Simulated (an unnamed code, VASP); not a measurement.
# SiC214: VASP beside the unnamed code

Wanted: the spread between two codes on one cell, functional and k mesh. Of the first pair: The structure shown is the start of the unnamed-code relaxation below; VASP solves that cell, so the two are compared at the walk's first step.

Method: plane waves, with VASP 6.6.1 beside it; LDA, in the unnamed code.

## (1) The structure

The cell holds 215 atoms: 214 C and 1 Si. Cell: a = 10.595 Å, b = 10.595 Å, c = 10.595 Å, α = 90.0°, β = 90.0°, γ = 90.0°. It derives from C (C (Fd-3m)). Nearest the centre at fractional (0.458, 0.458, 0.542): Si215 at 0.01 Å, C105 at 1.92 Å, C113 at 1.92 Å, C112 at 1.92 Å, C109 at 1.92 Å, C108 at 1.92 Å, C110 at 1.93 Å, C127 at 2.61 Å.

## (2) the unnamed code: relaxation, LDA

The unnamed code runs on its default PAW (the set named soft_2) files.

The two programs are compared at the cell with which this relaxation starts, whose forces are those of its first step.

The input, input.yaml:

```yaml
relax:
  f_tol: 0.02
  max_steps: 80
  escape_saddle: false
crystal:
  lattice:
    - [10.59520894, 0.0, 0.0]
    - [0.0, 10.59520894, 0.0]
    - [0.0, 0.0, 10.59520894]
  atoms:
    - { symbol: C, position: [0.0, 0.0, 0.166666667] }
    - { symbol: C, position: [0.0, 0.166666667, 0.0] }
[... 13 atom lines left out ...]
    - { symbol: C, position: [0.25, 0.25, 0.583333333] }
[... 19 atom lines left out ...]
    - { symbol: C, position: [0.166666667, 0.5, 0.5] }
[... 2 atom lines left out ...]
    - { symbol: C, position: [0.25, 0.416666667, 0.416666667] }
    - { symbol: C, position: [0.25, 0.583333333, 0.583333333] }
[... 2 atom lines left out ...]
    - { symbol: C, position: [0.166666667, 0.333333333, 0.666666667] }
[... 3 atom lines left out ...]
    - { symbol: C, position: [0.25, 0.416666667, 0.75] }
[... 15 atom lines left out ...]
    - { symbol: C, position: [0.25, 0.75, 0.416666667] }
[... 3 atom lines left out ...]
    - { symbol: C, position: [0.166666667, 0.666666667, 0.666666667] }
[... 16 atom lines left out ...]
    - { symbol: C, position: [0.5, 0.166666667, 0.5] }
[... 1 atom line left out ...]
    - { symbol: C, position: [0.416666667, 0.25, 0.416666667] }
[... 1 atom line left out ...]
    - { symbol: C, position: [0.583333333, 0.25, 0.583333333] }
[... 1 atom line left out ...]
    - { symbol: C, position: [0.333333333, 0.166666667, 0.666666667] }
[... 3 atom lines left out ...]
    - { symbol: C, position: [0.416666667, 0.25, 0.75] }
[... 6 atom lines left out ...]
    - { symbol: C, position: [0.416666667, 0.416666667, 0.25] }
[... 2 atom lines left out ...]
    - { symbol: C, position: [0.583333333, 0.583333333, 0.25] }
    - { symbol: C, position: [0.333333333, 0.333333333, 0.5] }
    - { symbol: C, position: [0.333333333, 0.5, 0.333333333] }
    - { symbol: C, position: [0.5, 0.333333333, 0.333333333] }
    - { symbol: Si, position: [0.457924379, 0.457924379, 0.542075621] }
    - { symbol: C, position: [0.416666667, 0.583333333, 0.416666667] }
    - { symbol: C, position: [0.583333333, 0.416666667, 0.416666667] }
    - { symbol: C, position: [0.583333333, 0.583333333, 0.583333333] }
    - { symbol: C, position: [0.333333333, 0.333333333, 0.833333333] }
    - { symbol: C, position: [0.333333333, 0.5, 0.666666667] }
    - { symbol: C, position: [0.5, 0.333333333, 0.666666667] }
[... 1 atom line left out ...]
    - { symbol: C, position: [0.416666667, 0.416666667, 0.916666667] }
    - { symbol: C, position: [0.416666667, 0.583333333, 0.75] }
[... 9 atom lines left out ...]
    - { symbol: C, position: [0.583333333, 0.916666667, 0.25] }
[... 1 atom line left out ...]
    - { symbol: C, position: [0.333333333, 0.833333333, 0.333333333] }
[... 1 atom line left out ...]
    - { symbol: C, position: [0.5, 0.833333333, 0.5] }
[... 1 atom line left out ...]
    - { symbol: C, position: [0.416666667, 0.916666667, 0.416666667] }
[... 1 atom line left out ...]
    - { symbol: C, position: [0.583333333, 0.916666667, 0.583333333] }
[... 1 atom line left out ...]
    - { symbol: C, position: [0.333333333, 0.833333333, 0.666666667] }
[... 3 atom lines left out ...]
    - { symbol: C, position: [0.416666667, 0.916666667, 0.75] }
[... 14 atom lines left out ...]
    - { symbol: C, position: [0.75, 0.083333333, 0.583333333] }
[... 3 atom lines left out ...]
    - { symbol: C, position: [0.666666667, 0.0, 0.833333333] }
[... 14 atom lines left out ...]
    - { symbol: C, position: [0.916666667, 0.583333333, 0.25] }
    - { symbol: C, position: [0.666666667, 0.333333333, 0.5] }
[... 2 atom lines left out ...]
    - { symbol: C, position: [0.833333333, 0.5, 0.5] }
    - { symbol: C, position: [0.75, 0.416666667, 0.583333333] }
[... 2 atom lines left out ...]
    - { symbol: C, position: [0.916666667, 0.583333333, 0.583333333] }
    - { symbol: C, position: [0.666666667, 0.333333333, 0.833333333] }
[... 3 atom lines left out ...]
    - { symbol: C, position: [0.75, 0.416666667, 0.916666667] }
[... 10 atom lines left out ...]
    - { symbol: C, position: [0.916666667, 0.916666667, 0.25] }
[... 15 atom lines left out ...]
    - { symbol: C, position: [0.916666667, 0.916666667, 0.916666667] }
basis:
  ecutwfc: 420
  xc_grid: 2
hamiltonian:
  xc: lda
kpoints:
  mp_grid: { grid: [1, 1, 1] }
magnetization:
  spin_polarized: true
  initial_magnetization: 2
  spin_locking: { lock_magnetization: hard }
scf:
  occupations: { method: fermi_dirac, width: 0.01 }
  max_iter: 120
output:
  forces: true
checkpoint:
  write: "../relax.run"
  compress: false
  write_wavefunctions: true
  write_every: 100000
```

The run is started by

```sh
$ dft run input.yaml --threads 32 --pin off --max-ram 84787MiB --backend cuda --events-out ev --progress --plain --runs-dir out --max-vram 78GiB
```

Numbers of over 12 decimals in the logs are rounded to 6 here.

The log of the run:

```text
Engine: dft, aarch64-unknown-linux-gnu
Pseudopotentials: kind: paw
Pseudopotential: C, paw, valence charge 4, recommended cutoff 420 eV (normal), C.paw
Pseudopotential: Si, paw, valence charge 4, recommended cutoff 420 eV (normal), Si.paw
Functional definition: SPW92
  exchange = slater_x
  correlation = pw_c
[...]
Crystal: 215 atoms, lattice volume = 1189.402 Å³
Basis set: ecut = 420 eV, 23127 PW (Γ), exchange–correlation on 144×144×144 points (8 copies of the dense FFT grid, shifted against one another)
Bands: 646, of which v1, the nominal top of the filled ones, is band 430 counted from 1 (429 counted from 0)
Symmetry: 6 space group operations
Space group: R3m (ITA 160), of the structure as read, at distance tolerance 1.1e-4 Å
Magnetic group: BNS 160.65 (UNI 1295), of the structure as read, at distance tolerance 1.1e-4 Å
k-points: 1
Non-local potential: C, projectors of the file, l = 0: 2, l = 1: 2, l = 2: 1
Non-local potential: Si, projectors of the file, l = 0: 2, l = 1: 2, l = 2: 2
PAW form: soft (Blöchl's): semilocal exchange-correlation on the pseudo side does not see the compensation charge
PAW frozen core: C, regenerated for the run's functional, and the local potential with it (the file was generated under x = pbe(κ = 0.804, μ = 0.219515), c = pbe(β = 0.066725))
PAW frozen core: Si, regenerated for the run's functional, and the local potential with it (the file was generated under x = pbe(κ = 0.804, μ = 0.219515), c = pbe(β = 0.066725))
PAW one-centre angular grid: C, 110 points (default); XC on 64 Gauss nodes
PAW one-centre angular grid: Si, 110 points (default); XC on 64 Gauss nodes
Initial density: superposition of atomic densities (chi_scale 0.1, normalization cell, long waves kept (reshape's long-wave potential 0.18 eV rms))
Starting moments: Σ|m| = 2 μB on 215 of 215 sites
Initial wavefunctions: pseudopotential atomic-orbital guess
[...]
Functional: x = slater, c = lda
SCF iter   1: F=—  HF=-52672.476646 eV  |Δ(HF+E_count)|=         —  Δρ=7.51e-2 (↑7.51e-2 ↓7.39e-2)  dr2=1.95e2  dr2_m=4.57e-2  M=2.000 μB ∫|m|=2.003 μB  Hψ=5264
preconditioner: auto → Resta (q_TF=auto, 2.585 Å⁻¹)  ε∞=4.3  [insulator: Δε(μ)=0.343 eV  Ē_g=17.337 eV  σ=0.010 eV  W_gap=1.00  n_scr=340 (ndim 8)  ℏωp=31.6 eV  f_vac=0.000  D(μ)=0.00/eV (n_scr^D=0)  ε∞_Penn≈4.3]
spin=Collinear: Resta preconditioning applied to the charge; magnetization (m = ρ↑ − ρ↓) channel mixes plain (no charge-response kernel on spin).
SCF iter   2: F=—  HF=-52639.833962 eV  |Δ(HF+E_count)|=    3.26e1  Δρ=5.41e-2 (↑5.41e-2 ↓5.34e-2)  dr2=1.01e2  dr2_m=9.37e-2  M=2.000 μB ∫|m|=2.009 μB  Hψ=2036
[...]
SCF iter   9: F=-52600.750564 eV  HF=-52600.750564 eV  |Δ(HF+E_count)|=   1.79e-7  Δρ=1.14e-6 (↑1.14e-6 ↓1.08e-6)  dr2=2.26e-8  dr2_m=6.67e-9  M=2.000 μB ∫|m|=2.089 μB  Hψ=2213
SCF 1 converged in 9 iterations: F = -52600.750564 eV  dr2 = 2.26e-8
  greatest PAW one-centre occupation: 0.652 electrons in one spin orbital (limit 2), on the C atom at site 108 (counted from 0), in its partial waves of l = 0
relax step   1: F+E_penalty+E_count = -52600.75056380 eV  Δ(F+E_penalty+E_count) = +0.000e0 eV  max|allowed force component| = 2.705e0 eV/Å  Δτ_max = 0.0000 Å  (9 SCF iters, dr2 threshold 1.00e-5 eV, accepted)
[...]
relax step   2: F+E_penalty+E_count = -52601.77388619 eV  Δ(F+E_penalty+E_count) = -1.023e0 eV  max|allowed force component| = 4.604e-1 eV/Å  Δτ_max = 0.0940 Å  (5 SCF iters, dr2 threshold 1.00e-4 eV, accepted)
[...]
relax step   3: F+E_penalty+E_count = -52601.85344680 eV  Δ(F+E_penalty+E_count) = -7.956e-2 eV  max|allowed force component| = 1.479e-1 eV/Å  Δτ_max = 0.0131 Å  (5 SCF iters, dr2 threshold 1.32e-5 eV, accepted)
[...]
relax step   4: F+E_penalty+E_count = -52601.86475948 eV  Δ(F+E_penalty+E_count) = -1.131e-2 eV  max|allowed force component| = 1.322e-2 eV/Å  Δτ_max = 0.0049 Å  (5 SCF iters, dr2 threshold 1.37e-6 eV, accepted)
[...]
relax step   5: F+E_penalty+E_count = -52601.86475951 eV  Δ(F+E_penalty+E_count) = -2.823e-8 eV  max|allowed force component| = 1.322e-2 eV/Å  Δτ_max = 0.0000 Å  (3 SCF iters, accepted)
[...]
NSCF: frozen V_eff on 1 k-points
the band table was solved once a step of the walk had ended and its energy, with any forces and stress, was formed, with the checks that follow a solve (6546 applications of the Hamiltonian). They found nothing against the state; the energy, forces and stress were not computed again (output.eigenvalues in the input reference)
SCF converged after 3 iterations
Magnetization: 2.0000 μB (431.0000 up, 429.0000 down)
Absolute magnetization: 2.0887 μB (∫|ρ↑−ρ↓|, with the PAW one-centre terms)
Spin contamination: 0.0016 ħ² per cell (⟨S²⟩ above its minimum at these occupations)
Per-site moments (μB) at R_I (Å): [(0.00212471, 0.630352), (0.00142056, 0.629675), (0.00142056, 0.629675), (0.00263765, 0.629401), (0.00163684, 0.630391), (0.000930742, 0.629675), (0.000930742, 0.629675), (0.000605372, 0.629401), (0.00261875, 0.628
Free energy (F): -52601.864760 eV
Harris-Foulkes:  -52601.864760 eV  (|F-HF|=1.86e-9)
Internal energy: -52601.864760 eV  (E = F + TS)
E sigma→0 (E₀):  -52601.864760 eV
Fermi energy:    14.310186 (↑ 15.981872, ↓ 13.960249) eV
--- Per-component energies (eV) ---
  E_band       = 3889.086334
  E_kinetic    = 20016.773162
  E_local      = -13303.516974  (includes V_loc(G=0)·N_el)
  E_nonlocal   = 5996.673610
  E_hartree    = 2910.913360
  E_xc         = -10460.382462
  E_vxc        = -13002.800554  (∫ρ·V_xc dr)
  E_paw        = -20144.463035  (= ΣΔE_a)
  E_vpaw       = -1639.871296  (= ΣTr[D̂ρ^β])
  E_aug_tail   = 0.001860  (compensation charges beyond the density's cutoff)
  E_ewald      = -37631.394769
  E_core_change = 13.530487  (= ΣΔE_core)
  E_smearing   = -0.000000  (= −TS)
  E_closure    = 0.000000  (closes the sum)
  Σ components = -52601.864760   (vs F -52601.864760, Δ=0.00e0)
--- Forces (eV/Å), atoms counted from 1 ---
  atom   1  C      0.00017180     0.00017180    -0.00014898
  atom   2  C      0.00015415     0.00104978    -0.00015415
  atom   3  C      0.00104978     0.00015415    -0.00015415
  atom   4  C      0.00094504     0.00094504    -0.00163461
  atom   5  C     -0.00134582    -0.00134582     0.00214740
  atom   6  C     -0.00210452    -0.00112746    -0.00197957
  [... 209 more lines of this table ...]
  max |Σ_I F_I| component: 1.16e-5 eV/Å
--- Band table (eV) ---
  k-point 0 ↑: bands = ["-8.1438", "-7.1490", "-7.1490", "-7.1343", "-7.1343", "-7.0542", "-6.9751", "-6.1394", "-6.1234", "-6.1234", "-6.1108", "-6.1108", "-6.1022", "-6.1022", "-6.0579", "-6.0579", 
  k-point 0 ↓: bands = ["-8.1349", "-7.1375", "-7.1375", "-7.1286", "-7.1286", "-7.0475", "-6.9586", "-6.1313", "-6.1109", "-6.1109", "-6.1014", "-6.1014", "-6.0972", "-6.0972", "-6.0476", "-6.0449", 
--- Relaxed structure (5 steps of the walk, 5 accepted, 0 SCFs on fresh bases) ---
  F+E_penalty+E_count = -52601.86475951 eV   max|allowed force component| = 1.322e-2 eV/Å
  atoms:
    - { symbol: C, position: [-0.000219731, -0.000219731, 0.166574] }
    - { symbol: C, position: [0.000390306, 0.166710, -0.000390306] }
    - { symbol: C, position: [0.166710, 0.000390306, -0.000390306] }
    - { symbol: C, position: [0.166509, 0.166509, 0.165773] }
    - { symbol: C, position: [0.083283, 0.083283, 0.249541] }
    - { symbol: C, position: [0.083599, 0.250119, 0.082532] }
  [... 209 more lines of this table ...]
```

Elapsed: 5.8 s, on 1 × NVIDIA GB200 (shared by up to 2 runs) with 32 threads of Arm Neoverse V2, shared host; peak memory 2 GiB.

## (3) VASP: single point, LDA, start cell, pair 1

The same cell, functional (in two slightly different forms), mesh and smearing now go to VASP, with its own data sets.

Lines of VASP's logs that name or quote its potential files are left out.

The input, INCAR:

```
SYSTEM = SiC214
PREC = Accurate
ENCUT = 520
EDIFF = 1E-06
NELM = 200
ISMEAR = -1
SIGMA = 0.01
LREAL = Auto
ALGO = Normal
GGA = PW92
NBANDS = 580
ISPIN = 2
MAGMOM = 0 0 0 0 0 0 0 0 0 0 0 0.01 0 0 0 0 0 0 0 0 0 0 0 0 0 0 0 0 0 0 0 0.01 0 0 0.01 0 0 0 0.01 0.01 0 0 0 0.01 0 0 0 0 0 0 0 0 0 0 0 0 0 0 0 0 0 0 0.01 0 0 0 0.01 0 0 0 0 0 0 0 0 0 0 0 0 0.01 0 0.01 0 0 0 0.01 0 0.01 0 0 0 0.01 0 0 0 0 0 0 0 0 0 0 0 0 0.09 0.01 0.01 0.09 0.09 0.09 0 0.09 0.09 0 0 0.01 0.01 0 0 0 0 0 0.01 0 0 0 0.01 0 0 0 0 0 0 0 0.01 0 0.01 0 0 0 0.01 0 0 0 0 0 0 0 0 0 0 0 0 0 0 0.01 0 0 0 0.01 0 0 0 0 0 0 0 0 0 0 0.01 0 0 0 0.01 0 0 0 0 0 0 0 0.01 0.01 0 0 0 0.01 0 0 0 0 0 0 0 0 0 0 0 0 0 0 0.01 0 0 0 0 0 0 0 0 0 0 0 0.03
LORBIT = 11
LWAVE = .FALSE.
LCHARG = .FALSE.
ISIF = 2
NUPDOWN = 2
LASPH = .TRUE.
GGA_COMPAT = .FALSE.
```

The input, POSCAR:

```
SiC214
1.0
   10.5952089393      0.0000000000      0.0000000000
    0.0000000000     10.5952089393      0.0000000000
    0.0000000000      0.0000000000     10.5952089393
C Si
214 1
Direct
    0.0000000000      0.0000000000      0.1666791104
    0.0000000000      0.1666791104      0.0000000000
[... 13 atom lines left out ...]
    0.2500186655      0.2500186655      0.5833768862
[... 19 atom lines left out ...]
    0.1666791104      0.5000373311      0.5000373311
[... 2 atom lines left out ...]
    0.2500186655      0.4166977759      0.4166977759
    0.2500186655      0.5833768862      0.5833768862
[... 2 atom lines left out ...]
    0.1666791104      0.3333582207      0.6666220591
[... 3 atom lines left out ...]
    0.2500186655      0.4166977759      0.7499616143
[... 15 atom lines left out ...]
    0.2500186655      0.7499616143      0.4166977759
[... 3 atom lines left out ...]
    0.1666791104      0.6666220591      0.6666220591
[... 16 atom lines left out ...]
    0.5000373311      0.1666791104      0.5000373311
[... 1 atom line left out ...]
    0.4166977759      0.2500186655      0.4166977759
[... 1 atom line left out ...]
    0.5833768862      0.2500186655      0.5833768862
[... 1 atom line left out ...]
    0.3333582207      0.1666791104      0.6666220591
[... 3 atom lines left out ...]
    0.4166977759      0.2500186655      0.7499616143
[... 6 atom lines left out ...]
    0.4166977759      0.4166977759      0.2500186655
[... 2 atom lines left out ...]
    0.5833768862      0.5833768862      0.2500186655
    0.3333582207      0.3333582207      0.5000373311
    0.3333582207      0.5000373311      0.3333582207
    0.5000373311      0.3333582207      0.3333582207
    0.4166977759      0.5833768862      0.4166977759
    0.5833768862      0.4166977759      0.4166977759
    0.5833768862      0.5833768862      0.5833768862
    0.3333582207      0.3333582207      0.8333011695
    0.3333582207      0.5000373311      0.6666220591
    0.5000373311      0.3333582207      0.6666220591
    0.5000373311      0.5000373311      0.8333011695
[... 1 atom line left out ...]
    0.4166977759      0.5833768862      0.7499616143
    0.5833768862      0.4166977759      0.7499616143
[... 9 atom lines left out ...]
    0.3333582207      0.6666220591      0.5000373311
[... 1 atom line left out ...]
    0.5000373311      0.6666220591      0.3333582207
[... 1 atom line left out ...]
    0.4166977759      0.7499616143      0.5833768862
[... 1 atom line left out ...]
    0.5833768862      0.7499616143      0.4166977759
[... 1 atom line left out ...]
    0.3333582207      0.6666220591      0.8333011695
[... 1 atom line left out ...]
    0.5000373311      0.6666220591      0.6666220591
[... 3 atom lines left out ...]
    0.5833768862      0.7499616143      0.7499616143
[... 14 atom lines left out ...]
    0.7499616143      0.2500186655      0.4166977759
[... 3 atom lines left out ...]
    0.6666220591      0.1666791104      0.6666220591
[... 14 atom lines left out ...]
    0.6666220591      0.3333582207      0.5000373311
    0.6666220591      0.5000373311      0.3333582207
[... 2 atom lines left out ...]
    0.7499616143      0.4166977759      0.5833768862
    0.7499616143      0.5833768862      0.4166977759
[... 2 atom lines left out ...]
    0.6666220591      0.3333582207      0.8333011695
    0.6666220591      0.5000373311      0.6666220591
[... 3 atom lines left out ...]
    0.7499616143      0.5833768862      0.7499616143
[... 10 atom lines left out ...]
    0.6666220591      0.6666220591      0.5000373311
[... 15 atom lines left out ...]
    0.4579428332      0.4579428332      0.5420374466
```

The input, KPOINTS:

```
Automatic mesh
0
Gamma
1 1 1
0 0 0
```

The projector-augmented-wave data sets are C and Si (LDA family, release 64).

The run is started by

```sh
$ export OMP_NUM_THREADS=3
$ mpirun -np 1 vasp_gam
```

The log of the run:

```text
[banner, memory and clock lines left out]
running    1 mpi-ranks, on    1 nodes
[...]
Offloading initialized ...    1 GPUs detected
[...]
|                                                                             |
|               ----> ADVICE to this user running VASP <----                  |
|                                                                             |
|     You enforced a specific xc type in the INCAR file but a different       |
|     [... a line on the potential file left out ...]
|     I HOPE YOU KNOW WHAT YOU ARE DOING!                                     |
|                                                                             |

 LDA part: xc-table for (Slater(with rela. corr.)+PW92), standard interpolation
 POSCAR, INCAR and KPOINTS ok, starting setup
[...]
entering main loop
       N       E                     dE             d eps       ncg     rms          rms(c)
DAV:   1     0.595106150362E+04    0.59511E+04   -0.52578E+05  2320   0.155E+03
DAV:   2    -0.166605990929E+04   -0.76171E+04   -0.71359E+04  3032   0.355E+02
DAV:   3    -0.224666234405E+04   -0.58060E+03   -0.57437E+03  2920   0.933E+01
DAV:   4    -0.225993951072E+04   -0.13277E+02   -0.13220E+02  2896   0.154E+01
[...]
DAV:  13    -0.216683458157E+04   -0.92654E-05   -0.18794E-05  2872   0.670E-03    0.329E-02
DAV:  14    -0.216683458460E+04   -0.30273E-05   -0.46628E-06  2632   0.502E-03    0.109E-02
DAV:  15    -0.216683458538E+04   -0.77943E-06   -0.38069E-06  2336   0.269E-03
   1 F= -.21668346E+04 E0= -.21668346E+04  d E =-.583410E-11  mag=     2.0000
```

From OUTCAR (step 3):

```text
 magnetization (x)
# of ion       s       p       d       tot
------------------------------------------
    1        0.000   0.002   0.000   0.002
    2        0.000   0.002   0.000   0.002
    3        0.000   0.002   0.000   0.002
    4        0.000   0.003   0.000   0.003
    5        0.000   0.002   0.000   0.002
    6       -0.000   0.001   0.000   0.001
[...]
213        0.000   0.003   0.000   0.003
  214        0.000   0.002   0.000   0.002
  215       -0.004  -0.011   0.000  -0.015
--------------------------------------------------
tot          0.096   1.284   0.000   1.380
```

The run ends at a pressure of 1.78 GPa, with forces up to 2.8 eV/Å.

## (4) Side by side

Known differences besides the potentials themselves: VASP starts from the moments at which the unnamed code ended; the two LDA forms differ slightly; the cutoff is 420 eV in the unnamed code and 520 eV in VASP (PREC = Accurate, projectors in real space); VASP's log shows a relativistic correction to its local exchange, the unnamed code's none. Total energies have different zeros and are not compared.

Forces on 9 of the 215 atoms, those with the largest forces and the largest differences (eV/Å; atoms numbered as in POSCAR):

```tsv
atom	unnamed code x, y, z	VASP x, y, z
C105	-0.589, -0.589, -2.705	-0.584, -0.584, -2.696
C108	-2.682, 0.558, -0.558	-2.669, 0.521, -0.554
C109	0.558, -2.682, -0.558	0.521, -2.669, -0.554
C110	0.558, 0.558, 2.682	0.521, 0.521, 2.639
C112	-0.589, 2.705, 0.589	-0.579, 2.680, 0.594
C113	2.705, -0.589, 0.589	2.680, -0.579, 0.594
C118	0.006, 0.006, 0.003	-0.026, -0.026, 0.013
C176	-0.799, 0.426, 0.799	-0.772, 0.422, 0.798
C191	-0.021, -0.021, -0.008	0.012, 0.012, -0.007
```

The forces differ by 13 meV/Å r.m.s., which is 4.4 % of the r.m.s. force of 0.299 eV/Å (both taken over all components). Moments aren't recorded for both runs of this pair, so they may hold unlike magnetic states.

## (5) the unnamed code: relaxation, LDA

This run makes the geometry at which the two programs are then compared.

The structure compared here is the end of the unnamed-code relaxation.

This is the run of step 2 again, met here at its other cell.

(Continued in part 2 of 2.)

[Lines on the potential files, build, host, timing and source positions are cut from VASP's logs without a mark.]

[Logs are printed without paths, hosts, clocks, repeated set-up lines and the standing remarks that a program may print on its own settings, such as how far it seeks lower states.]

[Hosts, paths, dates, database ids (printed as entryN), source tags and the programs' standing remarks are cut or masked in the printed files.]

[VASP runs that did not converge can be left out without a line of their own.]
